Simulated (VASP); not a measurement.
# YHg: single point with PBEsol

Crystal: YHg.

```xyz
2
Lattice="3.6800 0.0000 0.0000 0.0000 3.6800 0.0000 0.0000 0.0000 3.6800" Properties=species:S:1:pos:R:3 pbc="T T T"
Y     1.8400    1.8400    1.8400
Hg    0.0000    0.0000    0.0000
```

```yaml
Program: VASP 6.6.1
Task: single point
Functional: PBEsol
Potentials_or_basis: VASP PAW PBE potentials, release 64 (Y_sv, Hg)
Cutoff: 520 eV
k_mesh: 6 × 6 × 6
Occupations: gaussian, width 0.1 eV
Spin: no spin polarisation
Dipole_correction: no
Further_INCAR_settings: ALGO = Fast; EDIFF = 1e-07; NBANDS = 18
```

```
Pressure               : -1.0 GPa
Band gap on the k mesh : none (metal or under the smearing width)
```

Levels at points of the mesh, in eV from the Fermi level:
```csv
k point,band 10,band 11,band 12,band 13,band 14,band 15
"(0.00, 0.00, 0.00)",-7.25,0.19,0.19,3.77,3.77,3.77
"(0.50, 0.00, 0.00)",-5.07,-3.73,-0.05,0.98,0.98,3.53
"(0.50, 0.50, 0.00)",-4.62,-0.62,-0.62,0.45,2.82,2.82
"(0.50, 0.50, 0.50)",-2.07,-2.07,-2.07,-2.00,4.85,4.85
```

Wall time 20 s on 1 thread of Intel(R) Xeon(R) Platinum 8488C (Sapphire Rapids) (shared host), peak memory 0.17 GiB.

Caveat: the PAW data sets were made with another functional, which shifts forces and pressure a little. Spin-orbit coupling is left out, which matters for the levels of Hg.
